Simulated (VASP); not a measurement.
# PtS2 (P-3m1) in VASP: settings compared

One crystal, PtS2, is run at these levels: PBE, TB-mBJ; tasks: G0W0 quasiparticle levels, band structure.

All numbers are computed with VASP 6.6.1; they aren't measurements. Logs are shortened: lines on timing, memory, paths and dates and some standing lists are left out, and cuts for length are marked.

### Step 1. The crystal as given

The structure is trigonal, space group P-3m1 (No. 164). The conventional cell has a = 3.543 Å, b = 3.543 Å, c = 5.039 Å, α = 90.00°, β = 90.00°, γ = 120.00°. Around Pt (site symmetry -3m) lie 6 S at 2.34 Å. Around S (site symmetry 3m) lie 3 Pt at 2.34 Å.

### Step 2. G0W0 quasiparticle levels, PBE

POSCAR reads:

```
PtS2
1.0
    3.5432000000      0.0000000000      0.0000000000
   -1.7716000000      3.0685012107      0.0000000000
    0.0000000000      0.0000000000      5.0388000000
Pt S
1 2
Direct
    0.0000000000      0.0000000000      0.0000000000
    0.6666666667      0.3333333333      0.7730000000
    0.3333333333      0.6666666667      0.2270000000
```

INCAR.step1 reads:

```
PREC = Accurate ; ENCUT = 450
EDIFF = 1E-8 ; ISMEAR = 0
SIGMA = 0.01 ; LREAL = False
LASPH = True ; NELM = 100
ALGO = Normal ; LWAVE = True
LCHARG = False ; GGA = PE
```

INCAR.step2 reads:

```
PREC = Accurate ; ENCUT = 450
EDIFF = 1E-8 ; ISMEAR = 0
SIGMA = 0.01 ; LREAL = False
LASPH = True ; NELM = 1
ALGO = Exact ; LWAVE = True
LCHARG = False ; GGA = PE
NBANDS = 76 ; LOPTICS = True
ISTART = 1
```

INCAR.step3 reads:

```
PREC = Accurate ; ENCUT = 450
EDIFF = 1E-8 ; ISMEAR = 0
SIGMA = 0.01 ; LREAL = False
LASPH = True ; ALGO = EVGW0
LWAVE = False ; LCHARG = False
GGA = PE ; NELMGW = 1
NBANDS = 76 ; ENCUTGW = 150
NOMEGA = 12 ; PRECFOCK = Fast
ISTART = 1 ; NBANDSGW = 19
```

KPOINTS reads:

```
regular mesh
0
Gamma
  3 3 2
```

Potentials or basis: VASP PAW PBE potentials, release 64 (Pt_GW, S_GW).

Command:

```
cat potpaw_PBE.64/Pt_GW/POTCAR potpaw_PBE.64/S_GW/POTCAR > POTCAR
cp INCAR.step1 INCAR
mpirun -np 1 vasp_std > vasp.out
cp INCAR.step2 INCAR
mpirun -np 1 vasp_std > vasp.out
cp INCAR.step3 INCAR
mpirun -np 1 vasp_std > vasp.out
```

OUTCAR:

```text
PREC = Accurate
   ENCUT = 450
   EDIFF = 1E-8
   ISMEAR = 0
   LREAL = False
   LASPH = True
   GGA = PE
   NELMGW = 1
   ENCUTGW = 150
   PRECFOCK = Fast
   ISTART = 1

 Found      6 irreducible k-points:

 Following reciprocal coordinates:
            Coordinates               Weight
  0.000000  0.000000  0.000000      1.000000
  0.333333 -0.000000  0.000000      6.000000
  0.333333  0.333333  0.000000      2.000000
  0.000000  0.000000  0.500000      1.000000
  0.333333 -0.000000  0.500000      6.000000
  0.333333  0.333333  0.500000      2.000000
   k-points           NKPTS =      6   k-points in BZ     NKDIM =     18   number of bands    NBANDS=     76
   number of dos      NEDOS =    301   number of ions     NIONS =      3
   total plane-waves  NPLWV =  28224
   dimension x,y,z NGX =    28 NGY =   28 NGZ =   36
   dimension x,y,z NGXF=    56 NGYF=   56 NGZF=   72
   ions per type =               1   2
   NGX,Y,Z   is equivalent  to a cutoff of  13.14, 13.14, 11.88 a.u.
   NGXF,Y,Z  is equivalent  to a cutoff of  26.28, 26.28, 23.76 a.u.
 SYSTEM =  unknown system
   PREC   = accura    normal or accurate (medium, high low for compatibility)
   ISTART =      1    job   : 0-new  1-cont  2-samecut
   ICHARG =      0    charge: 1-file 2-atom 10-const
   ISPIN  =      1    spin polarized calculation?
   LNONCOLLINEAR =      F non collinear calculations
   LSORBIT =      F    spin-orbit coupling
   LASPH  =      T    aspherical Exc in radial PAW
   ENCUT  =  450.0 eV  33.07 Ry    5.75 a.u.   6.13  6.13  8.72*2*pi/ulx,y,z
   NELM   =     60;   NELMIN=  2; NELMDL=  0     # of ELM steps
   EDIFF  = 0.1E-07   stopping-criterion for ELM
   LREAL  =      F    real-space projection
   EDIFFG = 0.1E-06   stopping-criterion for IOM
   NSW    =      0    number of steps for IOM
   IBRION =     -1    ionic relax: 0-MD 1-quasi-New 2-CG
   NFREE  =      0    steps in history (QN), initial steepest desc. (CG)
   ISIF   =      0    stress and relaxation
   ISYM   =      3    0-nonsym 1-usesym 2-fastsym
   POTIM  = 0.5000    time-step for ionic-motion
   TEBEG  =    0.0;   TEEND  =   0.0 temperature during run
   PSTRESS=    0.0 pullay stress
   NELECT =      22.0000    total number of electrons
   NUPDOWN=      -1.0000    fix difference up-down
   EMIN   =  10.00;   EMAX   =-10.00  energy-range for DOS
   EFERMI =   0.00;   METHOD = LEGACY
   ISMEAR =     0;   SIGMA  =   0.01  broadening in eV -4-tet -1-fermi 0-gaus
   EFERMI_NEDOS =   21; number of points for ismear=-14 and -15
   IALGO  =     38    algorithm
   IMIX   =      4    mixing-type and parameters
     AMIX     =   0.40;   BMIX     =  1.00
     AMIX_MAG =   1.60;   BMIX_MAG =  1.00
  volume/ion in A,a.u.               =      18.26       123.23
  Fermi-wavevector in a.u.,A,eV,Ry     =   1.207812  2.282434 19.848315  1.458810
  Thomas-Fermi vector in A             =   2.343439
   LORBIT       =      0    0 simple, 1 ext, 2 COOP (PROOUT), +10 PAW based schemes
   GGA     = PE    functional components
   LHFCALC =     T    Hartree Fock is set to
   PRECFOCK=fast      Normal, Fast or Accurate (Low or Medium for compatibility)
   ENCUT4O =  -1.0   cutoff for four orbital integrals eV
   NKREDX  =     1    reduce k-point grid by
   NKREDY  =     1    reduce k-point grid by
   NKREDZ  =     1    reduce k-point grid by
   AEXX    =    1.0000 exact exchange contribution
   HFSCREEN=    0.0000 screening length (either q_TF or 0.3 A-1)
   HFSCREENC=   0.0000 screening length for correlation (either q_TF or 0.3 A-1)
   ENCUTFOCK=  -1.0 apply spherical cutoff to Coloumb kernel
   IVDW    =     0    specifies the selected vdW correction
   LEPSILON=     F    determine dielectric tensor
   LRPA    =     F    only Hartree local field effects (RPA)
   LRPAFORCE           =     F    calculate RPA forces
   ENCUTGW             = 150.0    cutoff for response function in eV
   ENCUTGWSOFT         = 120.0    soft cutoff for Coulomb kernel in GW response function in eV
   ENCUTLF             =  -1.0    cutoff for local field effects
   NELMGW              =     1    number of iterations in solving QP/BSE equation
   NELMHF              =     1    number of iterations in the inner HF iteration
   NKREDLFX            =     1    NKREDLFY  =   1   NKREDLFZ  =   1
 non-spin polarized calculation
 Gauss-broadening in eV      SIGMA  =   0.01
  energy-cutoff  :      450.00
  volume of cell :       54.78
 maximum number of plane-waves:      1206
 NGX is ok and might be reduce to    28
  NGX = 14; NGY = 14; NGZ = 20
   NGX = 13   NGY = 13   NGZ = 17
 maximum number of plane-waves:       250
 NGX is ok and might be reduce to    14

 QP shifts <psi_nk| G(iteration)W_0 |psi_nk>: iteration 1
 for sc-GW calculations column KS-energies equals QP-energies in previous step
 and V_xc(KS)=  KS-energies - (<T + V_ion + V_H > + <T+V_H+V_ion>^1  + <V_x>^1)

 k-point   1 :       0.0000    0.0000    0.0000
  band No.  KS-energies  QP-energies   sigma(KS)   V_xc(KS)     V^pw_x(r,r')   Z            occupation Imag(sigma)

      1      -8.8583      -8.7094     -12.9421     -13.1655     -21.5013       0.6667       2.0000       0.5497
      2      -5.6146      -5.5104     -13.8630     -14.0187     -21.2108       0.6690       2.0000       0.0371
      3      -0.3200      -0.6710     -13.6397     -13.1494     -18.0534       0.7159       2.0000      -0.3251
      4      -0.3200      -0.6710     -13.6397     -13.1494     -18.0534       0.7159       2.0000      -0.3251
      5      -0.2003      -0.5121     -12.4218     -11.9905     -17.6611       0.7229       2.0000      -0.0132
      6       2.7428       2.2269     -13.6378     -12.9259     -18.0349       0.7246       2.0000      -0.4721
[... 11 lines left out ...]
     18      18.6470      19.5410     -10.5361     -11.6953      -5.1189       0.7712       0.0000      -0.7696
     19      19.2651      20.1799     -11.1529     -12.3676      -5.7558       0.7531       0.0000      -0.6333
[... 96 lines left out ...]
      1      -6.5646      -6.4876     -13.7918     -13.9108     -21.4620       0.6472       2.0000       0.0826
      2      -6.5646      -6.4876     -13.7918     -13.9108     -21.4620       0.6472       2.0000       0.0826
      3       0.1604      -0.1987     -12.7472     -12.2549     -17.2951       0.7292       2.0000      -0.2382
      4       0.1604      -0.1987     -12.7472     -12.2549     -17.2951       0.7292       2.0000      -0.2382
      5       0.2052      -0.0234     -13.0970     -12.7892     -17.2706       0.7426       2.0000      -0.3605
      6       2.3307       2.0313     -13.6757     -13.2671     -17.4454       0.7329       2.0000      -0.4283
[... 11 lines left out ...]
     18      17.2992      17.9519     -10.2930     -11.1543      -5.1629       0.7578       0.0000      -0.5385
     19      17.2992      17.9519     -10.2930     -11.1543      -5.1629       0.7578       0.0000      -0.5385

 QP shifts <psi_nk| G(iteration)W_0 |psi_nk>: iteration 2

 k-point   1 :       0.0000    0.0000    0.0000
  band No. old QP-enery  QP-energies   sigma(KS)   T+V_ion+V_H  V^pw_x(r,r')   Z            occupation Imag(sigma)

      1      -8.7094      -8.6939     -12.9932       4.3072     -21.5013       0.6641       2.0000       0.4510
      2      -5.5104      -5.4902     -13.8843       8.4041     -21.2108       0.6694       2.0000      -0.0148
      3      -0.6710      -0.7337     -13.5874      12.8294     -18.0534       0.7212       2.0000      -0.3461
      4      -0.6710      -0.7337     -13.5874      12.8294     -18.0534       0.7212       2.0000      -0.3461
      5      -0.5121      -0.5774     -12.3925      11.7901     -17.6611       0.7232       2.0000      -0.0270
      6       2.2269       2.1278     -13.5778      15.6687     -18.0349       0.7282       2.0000      -0.4709
[... 11 lines left out ...]
     18      19.5410      19.6482     -10.6615      30.3423      -5.1189       0.7667       0.0000      -0.7647
     19      20.1799      20.2597     -11.3481      31.6327      -5.7558       0.7627       0.0000      -0.6492
[... 96 lines left out ...]
      1      -6.4876      -6.4745     -13.8136       7.3462     -21.4620       0.6488       2.0000       0.0328
      2      -6.4876      -6.4745     -13.8136       7.3462     -21.4620       0.6488       2.0000       0.0328
      3      -0.1987      -0.2610     -12.6992      12.4152     -17.2951       0.7303       2.0000      -0.2467
      4      -0.1987      -0.2610     -12.6992      12.4152     -17.2951       0.7303       2.0000      -0.2467
      5      -0.0234      -0.0662     -13.0753      12.9943     -17.2706       0.7425       2.0000      -0.3760
      6       2.0313       1.9802     -13.6356      15.5978     -17.4454       0.7395       2.0000      -0.4281
[... 11 lines left out ...]
     18      17.9519      18.0545     -10.3660      28.4535      -5.1629       0.7571       0.0000      -0.5162
     19      17.9519      18.0545     -10.3660      28.4535      -5.1629       0.7571       0.0000      -0.5162

 QP shifts <psi_nk| G(iteration)W_0 |psi_nk>: iteration 3

 k-point   1 :       0.0000    0.0000    0.0000
  band No. old QP-enery  QP-energies   sigma(KS)   T+V_ion+V_H  V^pw_x(r,r')   Z            occupation Imag(sigma)

      1      -8.6939      -8.6924     -12.9989       4.3072     -21.5013       0.6641       2.0000       0.4384
      2      -5.4902      -5.4872     -13.8898       8.4041     -21.2108       0.6695       2.0000      -0.0237
      3      -0.7337      -0.7461     -13.5802      12.8294     -18.0534       0.7231       2.0000      -0.3503
      4      -0.7337      -0.7461     -13.5802      12.8294     -18.0534       0.7231       2.0000      -0.3503
      5      -0.5774      -0.5913     -12.3868      11.7901     -17.6611       0.7236       2.0000      -0.0287
      6       2.1278       2.1089     -13.5668      15.6687     -18.0349       0.7288       2.0000      -0.4698
[... 11 lines left out ...]
     18      19.6482      19.6625     -10.6755      30.3423      -5.1189       0.7667       0.0000      -0.7638
     19      20.2597      20.2682     -11.3619      31.6327      -5.7558       0.7635       0.0000      -0.6481
[... 96 lines left out ...]
      1      -6.4745      -6.4726     -13.8178       7.3462     -21.4620       0.6491       2.0000       0.0249
      2      -6.4745      -6.4726     -13.8178       7.3462     -21.4620       0.6491       2.0000       0.0249
      3      -0.2610      -0.2728     -12.6924      12.4152     -17.2951       0.7310       2.0000      -0.2488
      4      -0.2610      -0.2728     -12.6924      12.4152     -17.2951       0.7310       2.0000      -0.2488
      5      -0.0662      -0.0746     -13.0719      12.9943     -17.2706       0.7429       2.0000      -0.3787
      6       1.9802       1.9709     -13.6302      15.5978     -17.4454       0.7405       2.0000      -0.4276
[... 11 lines left out ...]
     18      18.0545      18.0705     -10.3779      28.4535      -5.1629       0.7571       0.0000      -0.5131
     19      18.0545      18.0705     -10.3779      28.4535      -5.1629       0.7571       0.0000      -0.5131

 QP shifts <psi_nk| G(iteration)W_0 |psi_nk>: iteration 4

 k-point   1 :       0.0000    0.0000    0.0000
  band No. old QP-enery  QP-energies   sigma(KS)   T+V_ion+V_H  V^pw_x(r,r')   Z            occupation Imag(sigma)

      1      -8.6924      -8.6925     -12.9997       4.3072     -21.5013       0.6641       2.0000       0.4365
      2      -5.4872      -5.4869     -13.8909       8.4041     -21.2108       0.6696       2.0000      -0.0252
      3      -0.7461      -0.7485     -13.5789      12.8294     -18.0534       0.7234       2.0000      -0.3510
      4      -0.7461      -0.7485     -13.5789      12.8294     -18.0534       0.7234       2.0000      -0.3510
      5      -0.5913      -0.5942     -12.3855      11.7901     -17.6611       0.7237       2.0000      -0.0288
      6       2.1089       2.1053     -13.5647      15.6687     -18.0349       0.7288       2.0000      -0.4695
[... 11 lines left out ...]
     18      19.6625      19.6644     -10.6773      30.3423      -5.1189       0.7667       0.0000      -0.7636
     19      20.2682      20.2693     -11.3631      31.6327      -5.7558       0.7636       0.0000      -0.6476
[... 96 lines left out ...]
      1      -6.4726      -6.4725     -13.8187       7.3462     -21.4620       0.6491       2.0000       0.0235
      2      -6.4726      -6.4725     -13.8187       7.3462     -21.4620       0.6491       2.0000       0.0235
      3      -0.2728      -0.2751     -12.6912      12.4152     -17.2951       0.7311       2.0000      -0.2491
      4      -0.2728      -0.2751     -12.6912      12.4152     -17.2951       0.7311       2.0000      -0.2491
      5      -0.0746      -0.0764     -13.0713      12.9943     -17.2706       0.7430       2.0000      -0.3791
      6       1.9709       1.9691     -13.6294      15.5978     -17.4454       0.7406       2.0000      -0.4275
[... 11 lines left out ...]
     18      18.0705      18.0729     -10.3798      28.4535      -5.1629       0.7571       0.0000      -0.5126
     19      18.0705      18.0729     -10.3798      28.4535      -5.1629       0.7571       0.0000      -0.5126
```

Run time: 84 s. Hardware: 1 thread of Intel Xeon Platinum 8559C (Emerald Rapids), shared host; peak memory 0.36 GiB.

The run converged, but some of its settings lie outside the range that counts as converged, so its numbers aren't taken as properties of the crystal.

Results:

```yaml
Band_gap_on_the_k_mesh_mean-field_level: 1.18 eV, indirect (least direct gap 2.40 eV)
Quasiparticle_gap: 1.58 eV
```

Caveat: the k mesh is coarse (spacing up to 0.68 Å⁻¹), so the values aren't converged; bands, screening cutoff and mesh are small and nothing is extrapolated, so the quasiparticle values aren't converged; the log holds further tables after the one-shot step; the gap given is that of the first; spin-orbit coupling is left out, which moves the levels of the heavy elements; an odd mesh through Γ misses points on the zone boundary, where band edges often lie.

(Part 1 of 2 ends here.)
